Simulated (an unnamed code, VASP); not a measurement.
# BP in two plane-wave programs, part 2 of 3

Aim: how closely do two programs agree when they are given the same cell, functional and k mesh? The cell is taken from a series of runs on this material, whose earlier steps may have relaxed, scaled, displaced or heated it; both programs get it as it stands.

VASP 6.6.1 and the unnamed code.

So far: The structure; VASP: zone-centre phonons, PBE, pair 1.

## (3) the unnamed code: zone-centre phonons, PBE, pair 1

Level of this step: the unnamed code beside VASP: Kohn-Sham DFT, plane waves, PBE (unnamed code).

The unnamed code runs on its PAW soft_1 files.

The same cell, functional and mesh now go to the unnamed code, which takes its cutoff from its data sets.

input.yaml

```yaml
crystal:
  lattice:
    - [-0.0179402995, 2.2789062223, 2.2789062223]
    - [2.2789062223, -0.0179402995, 2.2789062223]
    - [2.2789062223, 2.2789062223, -0.0179402995]
  atoms:
    - { symbol: B, position: [0.0003113179, 0.0003113179, 0.0003113179] }
    - { symbol: P, position: [0.7496886821, 0.7496886821, 0.7496886821] }
kpoints:
  mp_grid: { grid: [12, 12, 12] }
hamiltonian:
  xc: pbe
  pseudopotentials: { kind: paw, paw: { folder: soft_1 } }
scf:
  occupations: { method: fixed }
output:
  eigenvalues: true
phonons:
  method: dfpt
  dielectric: true
  rigid_motions: translations
```

Command:

```sh
dft run input.yaml --threads 4 --pin off --max-ram 10240MiB --backend cpu --events-out ev --progress --plain --runs-dir out
```

Numbers of over 12 decimals in the logs are rounded to 6 here.

Output:

```text
Engine: dft, aarch64-unknown-linux-gnu
Pseudopotentials: kind: paw
Pseudopotential: B, paw, valence charge 3, recommended cutoff 420 eV (normal), soft_1/B.paw
Pseudopotential: P, paw, valence charge 5, recommended cutoff 420 eV (normal), soft_1/P.paw
Functional definition: PBE
  parameter kappa = 0.804
  parameter beta = 0.066725
  exchange = pbe_x(kappa = kappa, mu = beta*pi^2/3)
  correlation = pbe_c(beta = beta)
Crystal: 2 atoms, lattice volume = 23.950 Å³
Basis set: ecut = 420 eV, 459 PW (Γ), exchange–correlation on 48×48×48 points (8 copies of the dense FFT grid, shifted against one another)
Bands: 8, of which v1, the nominal top of the filled ones, is band 4 counted from 1 (3 counted from 0)
Symmetry: 6 space group operations
k-points: 476 of 1728 (irreducible under 2 space group operations, time reversal used)
Non-local potential: B, projectors of the file, l = 0: 2, l = 1: 2, l = 2: 1
Non-local potential: P, projectors of the file, l = 0: 2, l = 1: 2, l = 2: 1
PAW form: soft (Blöchl's): semilocal exchange-correlation on the pseudo side does not see the compensation charge
PAW one-centre angular grid: B, 110 points (default); XC on 64 Gauss nodes
PAW one-centre angular grid: P, 110 points (default); XC on 64 Gauss nodes
Initial density: superposition of atomic densities (chi_scale 0.1, normalization cell, long waves kept (reshape's long-wave potential 0.00 eV rms))
Initial wavefunctions: pseudopotential atomic-orbital guess
Functional: x = pbe(κ = 0.804, μ = 0.219515), c = pbe(β = 0.066725)
SCF iter   1: F=—  HF=-913.101512 eV  |F-HF|=—  |Δ(HF+E_count)|=         —  Δρ=8.76e-2  dr2=2.07e0  ethr=3.10e-3  ⟨swp⟩=5.1  Hψ=27684  notcnv=0  defer=902
preconditioner: auto → none  [insulator: Δε(μ)=1.893 eV  Ē_g=12.728 eV  n_scr=0 (ndim 8)  ℏωp=21.5 eV  f_vac=0.000  ε∞_Penn≈3.8]
SCF iter   2: F=—  HF=-912.482268 eV  |F-HF|=—  |Δ(HF+E_count)|=   6.19e-1  Δρ=2.97e-2  dr2=1.61e-1  ethr=3.10e-3  ⟨swp⟩=2.4  Hψ=10620  notcnv=0  defer=799
SCF iter   3: F=—  HF=-912.445216 eV  |F-HF|=—  |Δ(HF+E_count)|=   3.71e-2  Δρ=1.21e-2  dr2=2.24e-2  ethr=2.02e-3  ⟨swp⟩=3.0  Hψ=6566  notcnv=0  defer=917
SCF iter   4: F=—  HF=-912.441937 eV  |F-HF|=—  |Δ(HF+E_count)|=   3.28e-3  Δρ=1.42e-3  dr2=2.34e-4  ethr=2.81e-4  ⟨swp⟩=2.5  Hψ=5477  notcnv=0  defer=947
SCF iter   5: F=—  HF=-912.442021 eV  |F-HF|=—  |Δ(HF+E_count)|=   8.41e-5  Δρ=1.40e-4  dr2=2.64e-6  ethr=2.92e-6  ⟨swp⟩=2.5  Hψ=6541  notcnv=0  defer=947
SCF iter   6: F=—  HF=-912.442023 eV  |F-HF|=—  |Δ(HF+E_count)|=   1.63e-6  Δρ=1.52e-5  dr2=7.85e-8  ethr=3.30e-8  ⟨swp⟩=2.3  Hψ=5561  notcnv=0  defer=885
SCF iter   7: F=—  HF=-912.442023 eV  |F-HF|=—  |Δ(HF+E_count)|=   3.08e-7  Δρ=1.74e-6  dr2=7.14e-10  ethr=9.82e-10  ⟨swp⟩=2.7  Hψ=5770  notcnv=0  defer=819
SCF iter   8: F=-912.442023 eV  HF=-912.442023 eV  |F-HF|=1.14e-13  |Δ(HF+E_count)|=  2.35e-10  Δρ=2.63e-7  dr2=1.24e-11  ethr=1.25e-12  ⟨swp⟩=9.6  Hψ=28512  notcnv=0
SCF 1 converged in 8 iterations: F = -912.442023 eV  dr2 = 1.24e-11
  greatest PAW one-centre occupation: 0.765 electrons in one spin orbital (limit 2), on the P atom at site 1 (counted from 0), in its partial waves of l = 0
NSCF: frozen V_eff on 5 k-points
DFPT response loops at Γ: preconditioner auto → none (the input reference at scf.mixing.eps_inf says where Resta's filter doesn't serve); β = 0.50; Broyden in place of MSR1
── the response to a field inside a basis, on 12×12×12 k-points: an SCF that follows is theirs, and a resumed run solves both again ──
Bands: 5, of which v1, the nominal top of the filled ones, is band 4 counted from 1 (3 counted from 0)
k-points: 182 of 1728 (time reversal used)
Initial density: handed on by an earlier stage of this run
Initial wavefunctions: pseudopotential atomic-orbital guess (no wavefunctions were taken with the density)
Eigensolver: Dense (182 Hₖ)
SCF iter   1: F=—  HF=-912.442051 eV  |F-HF|=—  |Δ(HF+E_count)|=         —  Δρ=9.72e-5  dr2=3.02e-7  ethr=1.00e-1
preconditioner: auto → none  [insulator: Δε(μ)=1.449 eV  Ē_g=9.776 eV  n_scr=0 (ndim 8)  ℏωp=21.5 eV  f_vac=0.000  ε∞_Penn≈5.8]
SCF iter   2: F=-912.442052 eV  HF=-912.442052 eV  |F-HF|=3.35e-7  |Δ(HF+E_count)|=   9.71e-7  Δρ=4.98e-5  dr2=8.16e-8  ethr=3.78e-9
SCF 1 converged in 2 iterations: F = -912.442052 eV  dr2 = 8.16e-8
DFPT response loops at Γ: mixed as the last ones told, above
SCF converged after 8 iterations
Free energy (F): -912.442023 eV
Harris-Foulkes:  -912.442023 eV  (|F-HF|=1.14e-13)
Internal energy: -912.442023 eV  (E = F + TS)
E sigma→0 (E₀):  -912.442023 eV
Fermi energy:    8.967174 eV
--- Per-component energies (eV) ---
  E_band       = 20.107963
  E_kinetic    = 119.422348
  E_local      = -63.387886  (includes V_loc(G=0)·N_el)
  E_nonlocal   = 39.799457
  E_hartree    = 17.471849
  E_xc         = -106.401702
  E_vxc        = -100.536869  (∫ρ·V_xc dr)
  E_paw        = -636.208596  (= ΣΔE_a)
  E_vpaw       = -10.132781  (= ΣTr[D̂ρ^β])
  E_aug_tail   = 0.000006  (compensation charges beyond the density's cutoff)
  E_ewald      = -283.137499
  E_smearing   = -0.000000  (= −TS)
  E_closure    = -0.000000  (closes the sum)
  Σ components = -912.442023   (vs F -912.442023, Δ=0.00e0)
--- Band table (eV; the first three rows and the last of 476) ---
  k-point 0: bands = ["-6.3284", "8.8791", "8.8791", "8.9672", "12.2137", "12.2137", "12.3973", "15.9135"]
  k-point 1: bands = ["-6.2065", "7.9314", "8.6752", "8.7505", "12.4990", "12.5597", "12.6981", "16.2877"]
  k-point 2: bands = ["-5.8443", "6.0810", "8.2435", "8.3094", "12.8492", "13.0949", "13.2568", "17.2500"]
  k-point 475: bands = ["-3.0048", "0.0631", "7.1022", "7.1022", "12.3786", "13.5380", "13.5380", "18.8570"]
--- Phonons (Γ-DFPT): 2 representative perturbations + reference, on 476 of 1728 k-points (Σ response iterations 6) ---
  k mesh reduced under 2 symmetry operations, with k and −k counted as one. Each operation leaves every solved perturbation unchanged. A smaller set is not considered because the run solves the response to a homogeneous field
  ASR residual: 1.086e-4 → 0.000e0 eV/Å²; symmetrization residual: 4.461e-7 eV/Å²
  ASR residual per site (eV/Å²): 1.09e-4 3.59e-5
  Γ frequencies (cm⁻¹): 0.00 0.00 0.00 780.46 780.46 794.32
  ε∞ (high-frequency dielectric tensor):
        9.173089    -0.049004    -0.049004
       -0.049004     9.173089    -0.049004
       -0.049004    -0.049004     9.173089
  ε⁰ (static dielectric tensor: ions relaxed, cell fixed):
        9.251627    -0.046986    -0.046986
       -0.046986     9.251627    -0.046986
       -0.046986    -0.046986     9.251627
  ε⁰ − ε∞ (ionic part):
        0.078538     0.002019     0.002019
        0.002019     0.078538     0.002019
        0.002019     0.002019     0.078538
  softest optical mode at Γ: 780.46 cm⁻¹; the repairs (sum rule, projections) moved no ω² at Γ by more than (1.68 cm⁻¹)²
  Born effective charges Z* (e; rows j = field, columns β = displacement):
    site 0:
        -0.43451   -0.00814   -0.00814
        -0.00814   -0.43451   -0.00814
        -0.00814   -0.00814   -0.43451
    site 1:
         0.43451    0.00814    0.00814
         0.00814    0.43451    0.00814
         0.00814    0.00814    0.43451
  Z* charge neutrality: 1.614e-3 e pre-enforcement
  solved inside a basis spanned on kpoints, on 12×12×12 k-points, its susceptibility summed on 16×16×16: ε∞ is read to err by 3.1e-2, Z* by 6.6e-3 e (field_mesh: kpoints solves on kpoints); Z* is corrected for what the basis lacks
  optical modes at Γ without the LO–TO term, one row a degenerate level:
      ω (cm⁻¹)  modes    IR ((D/Å)²/amu)
        780.46      2             1.0468
        794.32      1             0.5851
  optical modes at Γ + LO–TO along q̂ = [1.0000, 0.0000, 0.0000]:
      ω (cm⁻¹)  modes    IR ((D/Å)²/amu)
        780.46      1             0.5234
        782.43      1             0.5243
        795.71      1             0.5841
  optical modes at Γ + LO–TO along q̂ = [0.0000, 1.0000, 0.0000]:
      ω (cm⁻¹)  modes    IR ((D/Å)²/amu)
        780.46      1             0.5234
        782.43      1             0.5243
        795.71      1             0.5841
  optical modes at Γ + LO–TO along q̂ = [0.0000, 0.0000, 1.0000]:
      ω (cm⁻¹)  modes    IR ((D/Å)²/amu)
        780.46      1             0.5234
        782.43      1             0.5243
        795.71      1             0.5841
```

Run time: 14 s. Hardware: 4 threads of Arm Neoverse V2, shared host; peak memory 0.64 GiB.

The column dr2 measures how far the density is from self-consistency, as an energy; F and HF (Harris–Foulkes) agree once it is small.

## (4) Comparison

Known differences besides the potentials themselves: fixed occupations in the unnamed code, narrow Gaussian smearing in VASP; VASP's response is taken on the typed mesh, the unnamed code refines its own for the field response alone; the cutoff is 420 eV in the unnamed code and 500 eV in VASP. Total energies have different zeros and are not compared.

The two programs side by side:

| quantity | unnamed code | VASP | difference |
| --- | --- | --- | --- |
| ε∞ xx | 9.17 | 9.23 | -0.59 % |
| ε∞ yy | 9.17 | 9.23 | -0.59 % |
| ε∞ zz | 9.17 | 9.23 | -0.59 % |
| Born charge of B1 (mean of the diagonal) (e) | -0.43 | -0.42 | -0.02 |
| Born charge of P2 (mean of the diagonal) (e) | 0.43 | 0.42 | +0.02 |
| optical mode 1 to 2 (cm⁻¹) | 780.5 | 779.3 | +0.15 % |
| optical mode 3 (cm⁻¹) | 794.3 | 793.1 | +0.15 % |

Modes are paired by rising frequency, not by their patterns, so a pair may set unlike modes beside each other; they are those without the splitting of longitudinal modes.

## (5) the unnamed code: zone-centre phonons, PBE, pair 2

Second derivatives magnify differences that forces hide, and they need a tight electronic threshold. The cell compared in this pair holds 24.38 Å³, against 23.95 Å³ for the pair before.

The cell is taken from a series of runs on this material, whose earlier steps may have relaxed, scaled, displaced or heated it; both programs get it as it stands.

input.yaml, the sections that differ from step 3:

```yaml
crystal:
  lattice:
    - [-0.0357848273, 2.2838027491, 2.2838027491]
    - [2.2838027491, -0.0357848273, 2.2838027491]
    - [2.2838027491, 2.2838027491, -0.0357848273]
  atoms:
    - { symbol: B, position: [0.0005905118, 0.0005905118, 0.0005905118] }
    - { symbol: P, position: [0.7494094882, 0.7494094882, 0.7494094882] }
# kpoints, hamiltonian, scf, output, phonons: as in step 3
```

Output:

```text
[...]
Crystal: 2 atoms, lattice volume = 24.383 Å³
Basis set: ecut = 420 eV, 501 PW (Γ), exchange–correlation on 48×48×48 points (8 copies of the dense FFT grid, shifted against one another)
Bands: 8, of which v1, the nominal top of the filled ones, is band 4 counted from 1 (3 counted from 0)
Symmetry: 6 space group operations
k-points: 476 of 1728 (irreducible under 2 space group operations, time reversal used)
[...]
optical modes at Γ + LO–TO along q̂ = [1.0000, 0.0000, 0.0000]:
      ω (cm⁻¹)  modes    IR ((D/Å)²/amu)
[...]
optical modes at Γ + LO–TO along q̂ = [0.0000, 1.0000, 0.0000]:
      ω (cm⁻¹)  modes    IR ((D/Å)²/amu)
[...]
790.86      1             0.4813
  optical modes at Γ + LO–TO along q̂ = [0.0000, 0.0000, 1.0000]:
      ω (cm⁻¹)  modes    IR ((D/Å)²/amu)
        761.18      1             0.3721
        762.67      1             0.3723
        790.86      1             0.4813
[key lines of the parts left out:]
SCF converged after 8 iterations
Free energy (F): -912.423699 eV
Fermi energy:    8.774181 eV
```

Wall time 13 s (4 threads of Arm Neoverse V2, shared host); peak memory 0.64 GiB.

## (6) VASP: zone-centre phonons, PBE, pair 2

The same cell, functional and mesh now go to VASP, with its own data sets.

INCAR

```
SYSTEM = BP
PREC = Accurate
ENCUT = 500
EDIFF = 1E-08
NELM = 120
ISMEAR = 0
SIGMA = 0.01
LREAL = .FALSE.
ALGO = Normal
GGA = PE
NBANDS = 10
LORBIT = 11
LWAVE = .FALSE.
LCHARG = .FALSE.
ISIF = 2
IBRION = 8
LEPSILON = .TRUE.
LASPH = .TRUE.
GGA_COMPAT = .FALSE.
EFERMI = MIDGAP
KPAR = 2
```

POSCAR

```
BP
1.0
   -0.0357848273      2.2838027491      2.2838027491
    2.2838027491     -0.0357848273      2.2838027491
    2.2838027491      2.2838027491     -0.0357848273
B P
1 1
Direct
    0.0005905118      0.0005905118      0.0005905118
    0.7494094882      0.7494094882      0.7494094882
```

KPOINTS

```
Automatic mesh
0
Gamma
12 12 12
0 0 0
```

Potentials, in the order of the species: B and P (PBE family, release 64).

Command:

```sh
mpirun -np 2 vasp_std
```

Output:

```text
[... set-up lines as in an earlier step ...]
 entering main loop
       N       E                     dE             d eps       ncg     rms          rms(c)
DAV:   1     0.884278392469E+01    0.88428E+01   -0.38667E+03  3796   0.695E+02
DAV:   2    -0.129559925360E+02   -0.21799E+02   -0.20906E+02  5424   0.108E+02
DAV:   3    -0.135243094387E+02   -0.56832E+00   -0.56706E+00  4638   0.161E+01
DAV:   4    -0.135267344856E+02   -0.24250E-02   -0.24247E-02  4736   0.120E+00
[...]
DAV:  13    -0.129055181783E+02   -0.50557E-09   -0.10501E-07  5078   0.233E-03    0.288E-03
DAV:  14    -0.129055182597E+02   -0.81333E-07   -0.22419E-08  4192   0.102E-03    0.269E-04
DAV:  15    -0.129055182535E+02    0.61552E-08   -0.14495E-09  2242   0.263E-04
   1 F= -.12905518E+02 E0= -.12905518E+02  d E =0.000000E+00
 Linear response reoptimize wavefunctions to high precision
DAV:   1    -0.129055182536E+02   -0.11812E-09   -0.27731E-10  2744   0.109E-04
DAV:   2    -0.129055182536E+02   -0.55707E-11   -0.97155E-12  2082   0.245E-05
 Linear response G [H, r] |phi>, progress :
  Direction:   1
[...]
force on displaced ion       1 direction 1 : -17.460  -0.435  -0.435
 Born effective charge ion    1 direction 1 :  -0.359  -0.017  -0.017
 Linear response progress:
  Degree of freedom:   2/  2
       N       E                     dE             d eps       ncg     rms          rms(c)
RMM:   1    -0.435163457803E-01   -0.43516E-01    0.78208E-03 22467   0.142E+00
RMM:   2    -0.408803468622E-01    0.26360E-02   -0.22658E-04 14776   0.221E-01    0.142E-01
RMM:   3    -0.409385986770E-01   -0.58252E-04   -0.30794E-05 15769   0.369E-02    0.815E-02
RMM:   4    -0.411714742748E-01   -0.23288E-03   -0.80860E-05 15591   0.370E-02    0.838E-03
RMM:   5    -0.411412896824E-01    0.30185E-04   -0.13466E-06 16496   0.573E-03    0.453E-03
RMM:   6    -0.411298180671E-01    0.11472E-04   -0.58189E-08 16332   0.121E-03    0.212E-03
RMM:   7    -0.411281283485E-01    0.16897E-05   -0.12114E-06 16255   0.623E-04    0.525E-04
RMM:   8    -0.411271561842E-01    0.97216E-06   -0.20311E-07 16450   0.265E-04    0.725E-05
RMM:   9    -0.411271646782E-01   -0.84940E-08   -0.57536E-08 17173   0.465E-05    0.375E-05
 first order change of Fermi-energy  -0.22704E+01
 force on displaced ion       2 direction 1 : -17.459  -0.436  -0.436
 Born effective charge ion    2 direction 1 :   0.356   0.016   0.016
 Born effective charges drift removed
 Linear response finished
```

OUTCAR, selected parts (step 6):

```text
  Total       -0.8446917     -0.8446917     -0.8446917      0.4095717      0.4095717      0.4095717
  in kB      -55.5027586    -55.5027586    -55.5027586     26.9120145     26.9120145     26.9120145
  external PRESSURE =     -55.5027586 kB  Pullay stress =       0.0000000 kB

 POSITION                                       TOTAL-FORCE (eV/Angst)
 -----------------------------------------------------------------------------------
      0.00268      0.00268      0.00268        -0.000772     -0.000772     -0.000772
      3.39619      3.39619      3.39619         0.000772      0.000772      0.000772
 -----------------------------------------------------------------------------------
    total drift:                                0.000046      0.000046      0.000046

 MACROSCOPIC STATIC DIELECTRIC TENSOR (including local field effects in DFT)
 ------------------------------------------------------
           9.255322    -0.097763    -0.097763
          -0.097763     9.255322    -0.097763
          -0.097763    -0.097763     9.255322
 ------------------------------------------------------

 MACROSCOPIC STATIC DIELECTRIC TENSOR IONIC CONTRIBUTION
 ------------------------------------------------------
           0.054394     0.003615     0.003615
           0.003615     0.054394     0.003615
           0.003615     0.003615     0.054394
 ------------------------------------------------------

[... 1 part as in an earlier step ...]

[... 1 further part left out ...]
```

## (7) Differences

Both answers:

| quantity | unnamed code | VASP | difference |
| --- | --- | --- | --- |
| ε∞ xx | 9.20 | 9.26 | -0.58 % |
| ε∞ yy | 9.20 | 9.26 | -0.58 % |
| ε∞ zz | 9.20 | 9.26 | -0.58 % |
| Born charge of B1 (mean of the diagonal) (e) | -0.38 | -0.36 | -0.02 |
| Born charge of P2 (mean of the diagonal) (e) | 0.38 | 0.36 | +0.02 |
| optical mode 1 to 2 (cm⁻¹) | 761.2 | 760.1 | +0.15 % |
| optical mode 3 (cm⁻¹) | 789.8 | 788.7 | +0.15 % |

Modes are paired by rising frequency, not by their patterns, so a pair may set unlike modes beside each other; they are those without the splitting of longitudinal modes.

## (8) the unnamed code: zone-centre phonons, PBE, pair 3

Second derivatives magnify differences that forces hide, and they need a tight electronic threshold. The cell compared in this pair holds 24.82 Å³, against 24.38 Å³ for the pair before.

The cell is taken from a series of runs on this material, whose earlier steps may have relaxed, scaled, displaced or heated it; both programs get it as it stands.

input.yaml, the sections that differ from step 5:

```yaml
crystal:
  lattice:
    - [-0.053487283, 2.2888413481, 2.2888413481]
    - [2.2888413481, -0.053487283, 2.2888413481]
    - [2.2888413481, 2.2888413481, -0.053487283]
  atoms:
    - { symbol: B, position: [0.0008395555, 0.0008395555, 0.0008395555] }
    - { symbol: P, position: [0.7491604445, 0.7491604445, 0.7491604445] }
# kpoints, hamiltonian, scf, output, phonons: as in step 5
```

Command:

```sh
dft run input.yaml --threads 4 --pin off --max-ram 10240MiB --backend cpu --events-out ev --progress --plain --runs-dir out
```

Output:

```text
[...]
Crystal: 2 atoms, lattice volume = 24.822 Å³
Basis set: ecut = 420 eV, 513 PW (Γ), exchange–correlation on 48×48×48 points (8 copies of the dense FFT grid, shifted against one another)
Bands: 8, of which v1, the nominal top of the filled ones, is band 4 counted from 1 (3 counted from 0)
Symmetry: 6 space group operations
k-points: 476 of 1728 (irreducible under 2 space group operations, time reversal used)
[...]
optical modes at Γ + LO–TO along q̂ = [1.0000, 0.0000, 0.0000]:
      ω (cm⁻¹)  modes    IR ((D/Å)²/amu)
[...]
optical modes at Γ + LO–TO along q̂ = [0.0000, 1.0000, 0.0000]:
      ω (cm⁻¹)  modes    IR ((D/Å)²/amu)
[...]
786.77      1             0.3896
  optical modes at Γ + LO–TO along q̂ = [0.0000, 0.0000, 1.0000]:
      ω (cm⁻¹)  modes    IR ((D/Å)²/amu)
        741.81      1             0.2460
        742.82      1             0.2461
        786.77      1             0.3896
[key lines of the parts left out:]
SCF converged after 8 iterations
Free energy (F): -912.394189 eV
Fermi energy:    8.573383 eV
```

Elapsed: 13 s, on 4 threads of Arm Neoverse V2, shared host; peak memory 0.65 GiB.

(Part 2 of 3 ends here.)

[Lines on the potential files, build, host, timing and source positions are cut from VASP's logs without a mark.]

[Logs are printed without paths, hosts, clocks, repeated set-up lines and the standing remarks that a program may print on its own settings, such as how far it seeks lower states.]

[Hosts, paths, dates, database ids (printed as entryN), source tags and the programs' standing remarks are cut or masked in the printed files.]

[VASP runs that did not converge can be left out without a line of their own.]
